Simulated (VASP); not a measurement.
# KP2Ru2 (I4/mmm) in VASP: further runs

KP2Ru2 is run at these levels: PBEsol; tasks: single point.

All numbers are computed with VASP 6.6.1; they aren't measurements. Logs are shortened: lines on timing, memory, paths and dates and some standing lists are left out, and cuts for length are marked.

### Step 1. The cell of the first run

It takes space group I4/mmm (No. 139, tetragonal). The conventional cell has a = 4.013 Å, b = 4.013 Å, c = 12.478 Å, α = 90.00°, β = 90.00°, γ = 90.00°. K (site symmetry 4/mmm) has 10 P at 3.47 to 4.23 Å and 8 Ru at 3.71 Å and 4 K at 4.01 Å within 4.6 Å. P (site symmetry 4mm) has 4 Ru at 2.29 Å within 3.0 Å. Within 3.0 Å of Ru (site symmetry -4m2) lie 4 P at 2.29 Å and 4 Ru at 2.84 Å.

### Step 2. Single point, PBEsol (20.09 Å³/atom)

Contents of INCAR:

```
SYSTEM = KP2Ru2
ALGO = Normal
EDIFF = 1E-6
ENCUT = 520
GGA = PS
ISIF = 2
ISMEAR = 0
LASPH = .TRUE.
LCHARG = .FALSE.
LREAL = .FALSE.
LWAVE = .FALSE.
NBANDS = 32
NELM = 60
PREC = Accurate
SIGMA = 0.1
```

Contents of KPOINTS:

```
k-points
0
G
  12 12 12
  0 0 0
```

Contents of POSCAR:

```
KP2Ru2
1.0
   -2.0064063989      2.0064063989      6.2390062551
    2.0064063989     -2.0064063989      6.2390062551
    2.0064063989      2.0064063989     -6.2390062551
K P Ru
1 2 2
Direct
    0.0000000000      0.0000000000      0.0000000000
    0.3392654821      0.3392654821      0.0000000000
    0.6607345179      0.6607345179      0.0000000000
    0.7500000000      0.2500000000      0.5000000000
    0.2500000000      0.7500000000      0.5000000000
```

Potentials or basis: VASP PAW PBE potentials, release 64 (K_sv, P, Ru_pv).

Run with:

```console
$ cat potpaw_PBE.64/K_sv/POTCAR potpaw_PBE.64/P/POTCAR potpaw_PBE.64/Ru_pv/POTCAR > POTCAR
$ mpirun -np 1 vasp_std > vasp.out
```

OUTCAR:

```text
SYSTEM = KP2Ru2
   EDIFF = 1E-6
   ENCUT = 520
   GGA = PS
   ISIF = 2
   ISMEAR = 0
   LASPH = .TRUE.
   LREAL = .FALSE.
   NELM = 60
   PREC = Accurate

 ion  position               nearest neighbor table
   1  0.000  0.000  0.000-
   2  0.339  0.339  0.000-   4 2.29   5 2.29   5 2.29   4 2.29
   3  0.661  0.661  0.000-   5 2.29   4 2.29   4 2.29   5 2.29
   4  0.750  0.250  0.500-   2 2.29   3 2.29   2 2.29   3 2.29   5 2.84   5 2.84   5 2.84   5 2.84

   5  0.250  0.750  0.500-   2 2.29   3 2.29   2 2.29   3 2.29   4 2.84   4 2.84   4 2.84   4 2.84

  LATTYP: Found a body centered tetragonal cell.
 ALAT       =     4.0128127978
 C/A-ratio  =     3.1095426423

  Lattice vectors:

 A1 = (  -2.0064063989,   2.0064063989,   6.2390062551)
 A2 = (   2.0064063989,  -2.0064063989,   6.2390062551)
 A3 = (   2.0064063989,   2.0064063989,  -6.2390062551)

Analysis of symmetry for initial positions (statically):
=====================================================================
 Subroutine PRICEL returns:
 Original cell was already a primitive cell.

 Routine SETGRP: Setting up the symmetry group for a
 body centered tetragonal supercell.

 Subroutine GETGRP returns: Found 16 space group operations
 (whereof 16 operations were pure point group operations)
 out of a pool of 16 trial point group operations.

The static configuration has the point symmetry D_4h.

Analysis of symmetry for dynamics (positions and initial velocities):
=====================================================================
 Subroutine PRICEL returns:
 Original cell was already a primitive cell.

 Routine SETGRP: Setting up the symmetry group for a
 body centered tetragonal supercell.

 Subroutine GETGRP returns: Found 16 space group operations
 (whereof 16 operations were pure point group operations)
 out of a pool of 16 trial point group operations.

The dynamic configuration has the point symmetry D_4h.

 Subroutine INISYM returns: Found 16 space group operations
 (whereof 16 operations are pure point group operations),
 and found     1 'primitive' translations

----------------------------------------------------------------------------------------

                                     Primitive cell

  volume of cell :     100.4646

  direct lattice vectors                    reciprocal lattice vectors
    -2.006406399  2.006406399  6.239006255     0.000000000  0.249201757  0.080140968
     2.006406399 -2.006406399  6.239006255     0.249201757  0.000000000  0.080140968
     2.006406399  2.006406399 -6.239006255     0.249201757  0.249201757  0.000000000

  length of vectors
     6.853942831  6.853942831  6.853942831     0.261771065  0.261771065  0.352424505

  position of ions in fractional coordinates (direct lattice)
     0.000000000  0.000000000  0.000000000
     0.339265482  0.339265482  0.000000000
     0.660734518  0.660734518  0.000000000
     0.750000000  0.250000000  0.500000000
     0.250000000  0.750000000  0.500000000

  ion indices of the primitive-cell ions
   primitive index   ion index
                 1           1
                 2           2
                 3           3
                 4           4
                 5           5

----------------------------------------------------------------------------------------

 KPOINTS: k-points

Automatic generation of k-mesh.
 Grid dimensions read from file:
 generate k-points for:   12   12   12

 Generating k-lattice:

  Cartesian coordinates                     Fractional coordinates (reciprocal lattice)
     0.000000000  0.020766813  0.006678414     0.083333333  0.000000000  0.000000000
     0.020766813  0.000000000  0.006678414     0.000000000  0.083333333  0.000000000
     0.020766813  0.020766813  0.000000000     0.000000000  0.000000000  0.083333333

  Length of vectors
     0.021814255  0.021814255  0.029368709

  Shift w.r.t. Gamma in fractional coordinates (k-lattice)
     0.000000000  0.000000000  0.000000000

 Subroutine IBZKPT returns following result:
 ===========================================

 Found    163 irreducible k-points:

 Following reciprocal coordinates:
            Coordinates               Weight
  0.000000  0.000000  0.000000      1.000000
  0.083333  0.000000 -0.000000      8.000000
  0.166667  0.000000  0.000000      8.000000
  0.250000 -0.000000  0.000000      8.000000
  0.333333 -0.000000  0.000000      8.000000
  0.416667 -0.000000  0.000000      8.000000
[... 16 lines left out ...]
  0.500000  0.166667  0.000000     16.000000
 -0.416667  0.166667 -0.000000     16.000000
 [... further k-points ...]
   k-points           NKPTS =    163   k-points in BZ     NKDIM =    163   number of bands    NBANDS=     32
   number of dos      NEDOS =    301   number of ions     NIONS =      5
   total plane-waves  NPLWV = 157464
   dimension x,y,z NGX =    54 NGY =   54 NGZ =   54
   dimension x,y,z NGXF=   108 NGYF=  108 NGZF=  108
   ions per type =               1   2   2
   NGX,Y,Z   is equivalent  to a cutoff of  13.10, 13.10, 13.10 a.u.
   NGXF,Y,Z  is equivalent  to a cutoff of  26.20, 26.20, 26.20 a.u.
 SYSTEM =  KP2Ru2
   PREC   = accura    normal or accurate (medium, high low for compatibility)
   ISTART =      0    job   : 0-new  1-cont  2-samecut
   ICHARG =      2    charge: 1-file 2-atom 10-const
   ISPIN  =      1    spin polarized calculation?
   LNONCOLLINEAR =      F non collinear calculations
   LSORBIT =      F    spin-orbit coupling
   LASPH  =      T    aspherical Exc in radial PAW
   ENCUT  =  520.0 eV  38.22 Ry    6.18 a.u.  12.74 12.74 12.74*2*pi/ulx,y,z
   NELM   =     60;   NELMIN=  2; NELMDL= -5     # of ELM steps
   EDIFF  = 0.1E-05   stopping-criterion for ELM
   LREAL  =      F    real-space projection
   EDIFFG = 0.1E-04   stopping-criterion for IOM
   NSW    =      0    number of steps for IOM
   IBRION =     -1    ionic relax: 0-MD 1-quasi-New 2-CG
   NFREE  =      0    steps in history (QN), initial steepest desc. (CG)
   ISIF   =      2    stress and relaxation
   ISYM   =      2    0-nonsym 1-usesym 2-fastsym
   POTIM  = 0.5000    time-step for ionic-motion
   TEBEG  =    0.0;   TEEND  =   0.0 temperature during run
   PSTRESS=    0.0 pullay stress
   NELECT =      47.0000    total number of electrons
   NUPDOWN=      -1.0000    fix difference up-down
   EMIN   =  10.00;   EMAX   =-10.00  energy-range for DOS
   EFERMI =   0.00;   METHOD = LEGACY
   ISMEAR =     0;   SIGMA  =   0.10  broadening in eV -4-tet -1-fermi 0-gaus
   EFERMI_NEDOS =   21; number of points for ismear=-14 and -15
   IALGO  =     38    algorithm
   IMIX   =      4    mixing-type and parameters
     AMIX     =   0.40;   BMIX     =  1.00
     AMIX_MAG =   1.60;   BMIX_MAG =  1.00
  volume/ion in A,a.u.               =      20.09       135.59
  Fermi-wavevector in a.u.,A,eV,Ry     =   1.270876  2.401607 21.975107  1.615125
  Thomas-Fermi vector in A             =   2.403839
   LORBIT       =      0    0 simple, 1 ext, 2 COOP (PROOUT), +10 PAW based schemes
   GGA     = PS    functional components
   LHFCALC =     F    Hartree Fock is set to
   AEXX    =    0.0000 exact exchange contribution
   IVDW    =     0    specifies the selected vdW correction
   LEPSILON=     F    determine dielectric tensor
   LRPA    =     F    only Hartree local field effects (RPA)
 non-spin polarized calculation
 Gauss-broadening in eV      SIGMA  =   0.10
  energy-cutoff  :      520.00
  volume of cell :      100.46
 maximum number of plane-waves:      2749
 NGX is ok and might be reduce to    54
   NGX = 25   NGY = 25   NGZ = 25

 number of electron      47.0000004 magnetization

 Free energy of the ion-electron system (eV)
  ---------------------------------------------------
  ext. energy  EPLUGINS =         0.00000000
  ---------------------------------------------------
  free energy    TOTEN  =       -36.09918702 eV

  energy without entropy =      -36.08853188  energy(sigma->0) =      -36.09385945

 E-fermi :   5.6728     XC(G=0): -10.3202

 val. band max:        5.6705015179   @ k =  -0.3333  -0.4167   0.0833
 cond. band min:       5.6755460259   @ k =  -0.0833   0.0833   0.0833
 fundamental gap:      0.0050445079
 Fermi energy:         5.6728331928

 k-point     1 :       0.0000    0.0000    0.0000
  band No.  band energies     occupation
      1     -36.9220      2.00000
      2     -36.9220      2.00000
      3     -36.6053      2.00000
      4     -36.6053      2.00000
      5     -36.5136      2.00000
      6     -36.4327      2.00000
[... 24 lines left out ...]
     31      12.1317      0.00000
     32      12.1814      0.00000

 k-point     2 :       0.0833    0.0000   -0.0000
  band No.  band energies     occupation
      1     -36.9174      2.00000
      2     -36.9167      2.00000
      3     -36.6115      2.00000
      4     -36.6108      2.00000
      5     -36.5122      2.00000
      6     -36.4340      2.00000
[... 24 lines left out ...]
     31      12.0142      0.00000
     32      12.1820      0.00000

 k-point     3 :       0.1667    0.0000    0.0000
  band No.  band energies     occupation
      1     -36.9037      2.00000
      2     -36.9011      2.00000
      3     -36.6296      2.00000
      4     -36.6269      2.00000
      5     -36.5080      2.00000
      6     -36.4378      2.00000
[... 24 lines left out ...]
     31      11.8019      0.00000
     32      12.1019      0.00000

 k-point     4 :       0.2500   -0.0000    0.0000
  band No.  band energies     occupation
      1     -36.8814      2.00000
      2     -36.8763      2.00000
      3     -36.6577      2.00000
      4     -36.6524      2.00000
      5     -36.5012      2.00000
      6     -36.4440      2.00000
[... 654 lines left out ...]
     31      11.9901      0.00000
     32      12.2499      0.00000

 k-point    23 :       0.5000    0.1667    0.0000
  band No.  band energies     occupation
      1     -36.8719      2.00000
      2     -36.8719      2.00000
      3     -36.6697      2.00000
      4     -36.6697      2.00000
      5     -36.4718      2.00000
      6     -36.4718      2.00000
[... 24 lines left out ...]
     31      11.8743      0.00000
     32      12.1876      0.00000

 k-point    24 :      -0.4167    0.1667   -0.0000
  band No.  band energies     occupation
      1     -36.9031      2.00000
      2     -36.8330      2.00000
      3     -36.7087      2.00000
      4     -36.6369      2.00000
      5     -36.4810      2.00000
      6     -36.4628      2.00000
[... 24 lines left out ...]
     31      11.9378      0.00000
     32      12.3089      0.00000

 [... further k-points ...]
[... 5 lines left out ...]
  --------------------------------------------------------------------------------------
  -------------------------------------------------------------------------------------
  Total       -0.5964770     -0.5964770     -0.6306509      0.0000000      0.0000000      0.0000000
  in kB       -9.5124204     -9.5124204    -10.0574149      0.0000000      0.0000000      0.0000000
  external PRESSURE =      -9.6940853 kB  Pullay stress =       0.0000000 kB

 VOLUME and BASIS-vectors are now :
 -----------------------------------------------------------------------------
  energy-cutoff  :      520.00
  volume of cell :      100.46
      direct lattice vectors                 reciprocal lattice vectors
    -2.006406399  2.006406399  6.239006255     0.000000000  0.249201757  0.080140968
     2.006406399 -2.006406399  6.239006255     0.249201757  0.000000000  0.080140968
     2.006406399  2.006406399 -6.239006255     0.249201757  0.249201757  0.000000000

 POSITION                                       TOTAL-FORCE (eV/Angst)
 -----------------------------------------------------------------------------------
      0.00000      0.00000      0.00000         0.000000      0.000000     -0.000000
      0.00000      0.00000      4.23336        -0.000000     -0.000000      0.018802
      0.00000      0.00000      8.24465        -0.000000     -0.000000     -0.018802
     -0.00000      2.00641      3.11950         0.000000      0.000000      0.000000
      2.00641     -0.00000      3.11950         0.000000      0.000000      0.000000
 -----------------------------------------------------------------------------------
    total drift:                               -0.000000      0.000000      0.000000

  FREE ENERGIE OF THE ION-ELECTRON SYSTEM (eV)
  ---------------------------------------------------
  free  energy   TOTEN  =       -36.0991870248 eV

  energy  without entropy=      -36.0885318786  energy(sigma->0) =      -36.09385945
```

Run time: 12 min. Hardware: 1 thread of Intel Xeon 6975P-C (Granite Rapids), shared host; peak memory 0.74 GiB.

What came out:

```yaml
Free_energy: -36.0992 eV
Pressure: -1.0 GPa
Largest_force: 0.019 eV/Å
Band_gap_on_the_k_mesh: zero (an odd number of electrons rules out a gap without spin polarisation)
```

Forces in eV/Å, atoms in the order of the input:
```
K    0.000  0.000  0.000
P    0.000  0.000  0.019
P    0.000  0.000 -0.019
Ru   0.000  0.000  0.000
Ru   0.000  0.000  0.000
```

Caveat: the PAW data sets were made with another functional, which shifts forces and pressure a little.

(Continued in part 2 of 2.)
